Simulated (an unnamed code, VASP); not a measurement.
# Cross-check of VS between VASP and the unnamed code, part 2 of 2

Wanted: the spread between two codes on one cell, functional and k mesh.

VASP 6.6.1 and the unnamed code.

So far: The structure; VASP: relaxation of cell and atoms, PBEsol.

## Step 3: unnamed code: relaxation of cell and atoms, PBEsol

Level of this step: the unnamed code beside VASP: Kohn-Sham DFT, plane waves, PBEsol (unnamed code).

The unnamed code runs on its default PAW (the set named soft_2) files.

The same cell, functional, mesh and smearing now go to the unnamed code, which takes its cutoff from its data sets.

input.yaml reads:

```yaml
crystal:
  lattice:
    - [3.1200916871, 0.0, 0.0]
    - [-1.5600458435, 2.7020786632, 0.0]
    - [0.0, 0.0, 6.0654008038]
  atoms:
    - { symbol: V, position: [0.0, 0.0, 0.5], spin: 2.0 }
    - { symbol: V, position: [0.0, 0.0, 0.0], spin: 2.0 }
    - { symbol: S, position: [0.6666666667, 0.3333333333, 0.75] }
    - { symbol: S, position: [0.3333333333, 0.6666666667, 0.25] }
hamiltonian:
  xc: pbesol
  pseudopotentials: { kind: paw }
magnetization:
  spin_polarized: true
kpoints:
  mp_grid: { grid: [16, 16, 8] }
scf:
  occupations: { method: gaussian, width: 0.05 }
relax:
  f_tol: 0.01
  max_steps: 60
  cell: { stress_tol: 0.05 }
output:
  forces: true
  stress: true
  write_density: true
  write_potential: true
  elf: true
  volumetric_format: npy
```

On the command line:

```
$ dft run input.yaml --threads 4 --pin off --max-ram 9216MiB --backend cpu --events-out ev --progress --plain --runs-dir out
```

Numbers of over 12 decimals in the logs are rounded to 6 here.

Output:

```text
Engine: dft, aarch64-unknown-linux-gnu
Pseudopotentials: kind: paw
Pseudopotential: V, paw, valence charge 13, recommended cutoff 420 eV (normal), V.paw
Pseudopotential: S, paw, valence charge 6, recommended cutoff 420 eV (normal), S.paw
Functional definition: PBEsol
  exchange = pbesol_x
  correlation = pbesol_c
Crystal: 4 atoms, lattice volume = 51.136 Å³
Basis set: ecut = 420 eV, 1005 PW (Γ), exchange–correlation on 48×48×90 points (8 copies of the dense FFT grid, shifted against one another)
Bands: 26, of which v1, the nominal top of the filled ones, is band 19 counted from 1 (18 counted from 0)
Symmetry: 24 space group operations
Space group: P63/mmc (ITA 194), of the structure as read, at distance tolerance 3.7e-5 Å
Magnetic group: BNS 194.263 (UNI 1493), of the structure as read, at distance tolerance 3.7e-5 Å
k-points: 150 of 2048
Non-local potential: V, projectors of the file, l = 0: 3, l = 1: 2, l = 2: 3, l = 3: 1
Non-local potential: S, projectors of the file, l = 0: 2, l = 1: 2, l = 2: 2
PAW form: soft (Blöchl's): semilocal exchange-correlation on the pseudo side does not see the compensation charge
PAW frozen core: V, regenerated for the run's functional, and the local potential with it (the file was generated under x = pbe(κ = 0.804, μ = 0.219515), c = pbe(β = 0.066725))
PAW frozen core: S, regenerated for the run's functional, and the local potential with it (the file was generated under x = pbe(κ = 0.804, μ = 0.219515), c = pbe(β = 0.066725))
PAW one-centre angular grid: V, 590 points (default); XC on 64 Gauss nodes
PAW one-centre angular grid: S, 110 points (default); XC on 64 Gauss nodes
Initial density: superposition of atomic densities (chi_scale 0.1, normalization cell, long waves kept (reshape's long-wave potential 0.00 eV rms))
Starting moments: Σ|m| = 4 μB on 2 of 4 sites
Initial wavefunctions: pseudopotential atomic-orbital guess
Functional: x = pbesol(κ = 0.804, μ = 0.123457), c = pbesol(β = 0.046)
iter 1 solved again at ethr=1.71e-3 eV; its pass at ethr=3.10e-3 eV (dr2=6.50e-1 eV) is discarded
SCF iter   1: F=—  HF=-7541.293535 eV  |F-HF|=—  |Δ(HF+E_count)|=         —  Δρ=4.19e-2 (↑3.08e-2 ↓4.19e-2)  dr2=6.53e-1  dr2_m=4.68e-1  M=2.618 μB ∫|m|=2.834 μB  β_m=0.30  ethr=1.71e-3  ⟨swp⟩=1.0  Hψ=41419  notcnv=0
Mixer restart at iter 1: flushing history
preconditioner: auto → Kerker (q_TF=auto, 2.597 Å⁻¹)  [metal: Δε(μ)=0.013 eV  Ē_g=8.548 eV  σ=0.050 eV  W_gap=0.14  n_scr=22 (ndim 8)  ℏωp=24.4 eV  f_vac=0.000  D(μ)=3.46/eV (n_scr^D=36)]
spin=Collinear: Kerker preconditioning applied to the charge; magnetization (m = ρ↑ − ρ↓) channel mixes plain (no charge-response kernel on spin).
SCF iter   2: F=—  HF=-7542.506747 eV  |F-HF|=—  |Δ(HF+E_count)|=    1.21e0  Δρ=3.59e-2 (↑2.61e-2 ↓3.59e-2)  dr2=4.97e-1  dr2_m=3.56e-1  M=2.420 μB ∫|m|=2.643 μB  β_m=0.40  ethr=1.71e-3  ⟨swp⟩=2.0  Hψ=9821  notcnv=0
SCF iter   3: F=—  HF=-7544.170913 eV  |F-HF|=—  |Δ(HF+E_count)|=    1.66e0  Δρ=1.84e-2 (↑1.84e-2 ↓1.84e-2)  dr2=5.72e-2  dr2_m=1.48e-1  M=1.602 μB ∫|m|=1.830 μB  β_m=0.82  ethr=1.31e-3  ⟨swp⟩=2.3  Hψ=13475  notcnv=0  defer=51
SCF iter   4: F=—  HF=-7544.566679 eV  |F-HF|=—  |Δ(HF+E_count)|=         —  Δρ=2.44e-2 (↑2.44e-2 ↓1.96e-2)  dr2=4.31e-2  dr2_m=2.21e-1  M=0.202 μB ∫|m|=0.330 μB  β_m=0.82  ethr=1.50e-4  ⟨swp⟩=2.8  Hψ=17052  notcnv=0  defer=524
Mixer restart at iter 4: flushing history
SCF iter   5: F=—  HF=-7544.558617 eV  |F-HF|=—  |Δ(HF+E_count)|=   8.06e-3  Δρ=9.16e-3 (↑9.16e-3 ↓8.31e-3)  dr2=5.37e-3  dr2_m=3.48e-2  M=0.079 μB ∫|m|=0.137 μB  β_m=0.91  ethr=1.13e-4  ⟨swp⟩=2.0  Hψ=11207  notcnv=0  defer=566
SCF iter   6: F=—  HF=-7544.553360 eV  |F-HF|=—  |Δ(HF+E_count)|=   5.26e-3  Δρ=9.05e-4 (↑4.33e-4 ↓9.05e-4)  dr2=9.98e-4  dr2_m=4.22e-5  M=0.003 μB ∫|m|=0.007 μB  β_m=0.96  ethr=1.41e-5  ⟨swp⟩=2.5  Hψ=15667  notcnv=0  defer=529
SCF iter   7: F=—  HF=-7544.553543 eV  |F-HF|=—  |Δ(HF+E_count)|=   1.83e-4  Δρ=5.12e-4 (↑5.12e-4 ↓3.05e-4)  dr2=2.34e-4  dr2_m=7.18e-6  M=0.001 μB ∫|m|=0.002 μB  β_m=0.89  ethr=2.63e-6  ⟨swp⟩=2.5  Hψ=12341  notcnv=0  defer=527
SCF iter   8: F=—  HF=-7544.553690 eV  |F-HF|=—  |Δ(HF+E_count)|=   1.47e-4  Δρ=1.04e-4 (↑4.60e-5 ↓1.04e-4)  dr2=4.30e-6  dr2_m=1.91e-6  M=0.001 μB ∫|m|=0.001 μB  β_m=0.80  ethr=6.17e-7  ⟨swp⟩=2.0  Hψ=12981  notcnv=0  defer=527
SCF iter   9: F=—  HF=-7544.553693 eV  |F-HF|=—  |Δ(HF+E_count)|=   2.76e-6  Δρ=3.57e-5 (↑3.57e-5 ↓2.13e-5)  dr2=3.51e-7  dr2_m=2.61e-7  M=0.000 μB ∫|m|=0.000 μB  β_m=0.90  ethr=1.13e-8  ⟨swp⟩=2.0  Hψ=13548  notcnv=0  defer=527
SCF iter  10: F=—  HF=-7544.553694 eV  |F-HF|=—  |Δ(HF+E_count)|=   1.35e-6  Δρ=8.48e-6 (↑8.48e-6 ↓5.79e-6)  dr2=3.83e-8  dr2_m=1.34e-8  M=0.000 μB ∫|m|=0.000 μB  β_m=0.95  ethr=9.23e-10  ⟨swp⟩=2.0  Hψ=10781  notcnv=0  defer=527
SCF iter  11: F=—  HF=-7544.553694 eV  |F-HF|=—  |Δ(HF+E_count)|=   8.98e-8  Δρ=2.14e-6 (↑2.14e-6 ↓1.04e-6)  dr2=4.02e-9  dr2_m=5.52e-10  M=0.000 μB ∫|m|=0.000 μB  β_m=0.98  ethr=1.01e-10  ⟨swp⟩=2.0  Hψ=10806  notcnv=0  defer=527
SCF iter  12: F=—  HF=-7544.553694 eV  |F-HF|=—  |Δ(HF+E_count)|=   1.95e-9  Δρ=2.14e-7 (↑1.72e-7 ↓2.14e-7)  dr2=7.05e-11  dr2_m=1.52e-12  M=-0.000 μB ∫|m|=0.000 μB  β_m=0.99  ethr=1.06e-11  ⟨swp⟩=2.0  Hψ=10855  notcnv=0  defer=527
SCF iter  13: F=-7544.553694 eV  HF=-7544.553694 eV  |F-HF|=9.09e-13  |Δ(HF+E_count)|=    0.00e0  Δρ=3.66e-8 (↑3.66e-8 ↓3.03e-8)  dr2=9.00e-13  dr2_m=1.45e-14  M=-0.000 μB ∫|m|=0.000 μB  ethr=1.00e-12  ⟨swp⟩=4.0  Hψ=31635  notcnv=0
WARN: the starting moments were not kept: the SCF closed with an absolute magnetisation of 1.8e-7 μB, where they sum to 4 μB in size (2 sites). That is at most 0.1 of that sum. Measured as dr2_m measures the in/out step, that magnetisation stands 1.2e-14 eV from none, at or under the dr2_threshold of 1.0e-7 eV: it is no larger than a step whose dr2_m would equal this threshold. The system may hold no moment; this SCF [...]
SCF 1 converged in 13 iterations: F = -7544.553694 eV  dr2 = 9.00e-13
  greatest PAW one-centre occupation: 0.999 electrons in one spin orbital (limit 2), on the V atom at site 0 (counted from 0), in its partial waves of l = 0
relax step   1: F+E_penalty+E_count = -7544.55369407 eV  Δ(F+E_penalty+E_count) = +0.000e0 eV  max|allowed force component| = 3.180e-17 eV/Å  Δτ_max = 0.0000 Å  P = -0.381 GPa  Ω = 51.136 Å³  (13 SCF iters, accepted)
[...]
relax step   2: F+E_penalty+E_count = -7544.55382520 eV  Δ(F+E_penalty+E_count) = -1.311e-4 eV  max|allowed force component| = 3.701e-17 eV/Å  Δτ_max = 0.0000 Å  P = -0.123 GPa  Ω = 51.066 Å³  energy of the carried Pulay correction = +1.929e-5 eV  (6 SCF iters, dr2 threshold 4.00e-7 eV, accepted)
[...]
relax step   3: F+E_penalty+E_count = -7544.55384737 eV  Δ(F+E_penalty+E_count) = -2.217e-5 eV  max|allowed force component| = 6.939e-17 eV/Å  Δτ_max = 0.0000 Å  P = -0.000 GPa  Ω = 51.034 Å³  energy of the carried Pulay correction = +2.839e-5 eV  (6 SCF iters, dr2 threshold 5.98e-8 eV, accepted)
[...]
relax step   4: F+E_penalty+E_count = -7544.55381946 eV  Δ(F+E_penalty+E_count) = +2.791e-5 eV  max|allowed force component| = 6.245e-17 eV/Å  Δτ_max = 0.0000 Å  P = -0.001 GPa  Ω = 51.034 Å³  stress off target by 1.48e-3 GPa  SCF on the basis re-selected at this cell (its energy is not comparable with the rows above)  (5 SCF iters)
basis re-selected at this cell: Δ(F+E_penalty+E_count) = +2.791e-5 eV, ΔP = -0.000 GPa vs the last step (what re-selecting the basis moved, of the pressure what is left beyond the Pulay correction that the steps carried, after the strain that the cell walked since its last selection, with what the two solves' SCF thresholds leave and, on support functions, any second-order correction that the steps lacked; it is no m [...]
SCF converged after 5 iterations
Magnetization: 0.0000 μB (19.0000 up, 19.0000 down)
Absolute magnetization: 0.0000 μB (∫|ρ↑−ρ↓|, with the PAW one-centre terms)
Spin contamination: 0.0000 ħ² per cell (⟨S²⟩ above its minimum at these occupations)
Per-site moments (μB) at R_I (Å): [(5.906520961778324e-8, 0.970624), (5.906520971635845e-8, 0.970624), (-5.1450157392812885e-9, 0.970624), (-5.145015610373313e-9, 0.970624)]
Free energy (F): -7544.553819 eV
Harris-Foulkes:  -7544.553819 eV  (|F-HF|=1.18e-11)
Internal energy: -7544.550720 eV  (E = F + TS)
E sigma→0 (E₀):  -7544.552270 eV
Entropy (-TS):   -0.003100 eV (-0.775 meV/atom)
Fermi energy:    16.044516 eV
--- Per-component energies (eV) ---
  E_band       = -244.160981
  E_kinetic    = 901.130028
  E_local      = -2215.376856  (includes V_loc(G=0)·N_el)
  E_nonlocal   = -29.954803
  E_hartree    = 1010.623678
  E_xc         = -456.813891
  E_vxc        = -512.079373  (∫ρ·V_xc dr)
  E_paw        = -3343.988215  (= ΣΔE_a)
  E_vpaw       = -409.127672  (= ΣTr[D̂ρ^β])
  E_aug_tail   = 0.000531  (compensation charges beyond the density's cutoff)
  E_ewald      = -3410.594450
  E_core_change = 0.423257  (= ΣΔE_core)
  E_smearing   = -0.003100  (= −TS)
  E_closure    = 0.000000  (closes the sum)
  Σ components = -7544.553819   (vs F -7544.553819, Δ=0.00e0)
--- Forces (eV/Å), atoms counted from 1 ---
  atom   1  V      0.00000000    -0.00000000     0.00000000
  atom   2  V     -0.00000000    -0.00000000     0.00000000
  atom   3  S     -0.00000000     0.00000000     0.00000000
  atom   4  S      0.00000000    -0.00000000     0.00000000
  max |Σ_I F_I| component: 9.25e-18 eV/Å
--- Stress (GPa, compression-positive) ---
       -0.001476      -0.000000       0.000000
       -0.000000      -0.001476      -0.000000
        0.000000      -0.000000       0.001155
  P = ⅓ Tr σ = -0.0006 GPa (-0.006 kbar)
--- Band table (eV; the first three rows and the last of 300) ---
  k-point 0 ↑: bands = [... 15 lower, 14.6730, 14.6730, 14.8681, 14.8681, 15.1186, 15.1186, 16.5940, 16.5940, ... 3 higher]
  k-point 1 ↑: bands = [... 15 lower, 14.0969, 14.0969, 15.1560, 15.1560, 15.4435, 15.4435, 16.5898, 16.5898, ... 3 higher]
  k-point 2 ↑: bands = [... 15 lower, 13.4875, 14.1605, 15.2649, 15.2649, 15.8721, 15.8721, 16.5593, 16.7694, ... 3 higher]
  k-point 149 ↓: bands = [... 15 lower, 10.2455, 14.8042, 14.8042, 16.7588, 16.7588, 17.1342, 17.1342, 17.4115, ... 3 higher]
--- Relaxed structure (3 steps of the walk, 3 accepted, 1 SCFs on fresh bases) ---
  F+E_penalty+E_count = -7544.55381946 eV   max|allowed force component| = 6.245e-17 eV/Å   (the final SCF, on the basis selected at the relaxed cell)
  cell:  # Å, volume = 51.0336 Å³
    - [3.118229, -2.8850357060232874e-11, 0.0]
    - [-1.559115, 2.700466, 0.0]
    - [0.0, 0.0, 6.060518]
  atoms:
    - { symbol: V, position: [0, 0, 0.5] }
    - { symbol: V, position: [0, 0, 0] }
    - { symbol: S, position: [0.666667, 0.333333, 0.750000] }
    - { symbol: S, position: [0.333333, 0.666667, 0.25] }
```

Wall time 44 s (4 threads of Arm Neoverse N1, shared host); peak memory 0.6 GiB; 2.8 min of CPU time.

## Step 4: Side by side

Known differences besides the PAW data sets themselves: both relaxations stop at a tolerance, which leaves soft axes loose, and VASP keeps its plane-wave basis; the cutoff is 420 eV in the unnamed code and 520 eV in VASP; the unnamed code makes its cores anew for this functional, VASP keeps those of its PBE data sets; the unnamed code adds a Pulay correction to the stress that steers its cell, VASP none. Total energies have different zeros and are not compared.

Compared:

| quantity | unnamed code | VASP | difference |
| --- | --- | --- | --- |
| volume (Å³) | 51.03 | 51.14 | -0.20 % |
| edge a after relaxation, in the typed setting (Å) | 3.118 | 3.120 | -0.06 % |
| edge c after relaxation, in the typed setting (Å) | 6.061 | 6.065 | -0.08 % |

The walks stopped with 0.00 GPa left in the unnamed code and -0.01 GPa in VASP; each walk ends within a tolerance, so the volume difference is uncertain by about these residues over the bulk modulus, most in soft cells.

## Step 5: Summary of results

```
difference in volume (relaxation of cell and atoms, PBEsol) : -0.20 %
```

**Reading.** The difference in volume is -0.20 % (relaxation of cell and atoms, PBEsol), within the 1.2 % picked in this series as the mark of a large difference, as far as the stopping tolerances let one tell. Differences of this kind measure data sets and numerical settings, not the functional's error against experiment.

[Lines on the potential files, build, host, timing and source positions are cut from VASP's logs without a mark.]

[Logs are printed without paths, hosts, clocks, repeated set-up lines and the standing remarks that a program may print on its own settings, such as how far it seeks lower states.]

[Hosts, paths, dates, database ids (printed as entryN), source tags and the programs' standing remarks are cut or masked in the printed files.]
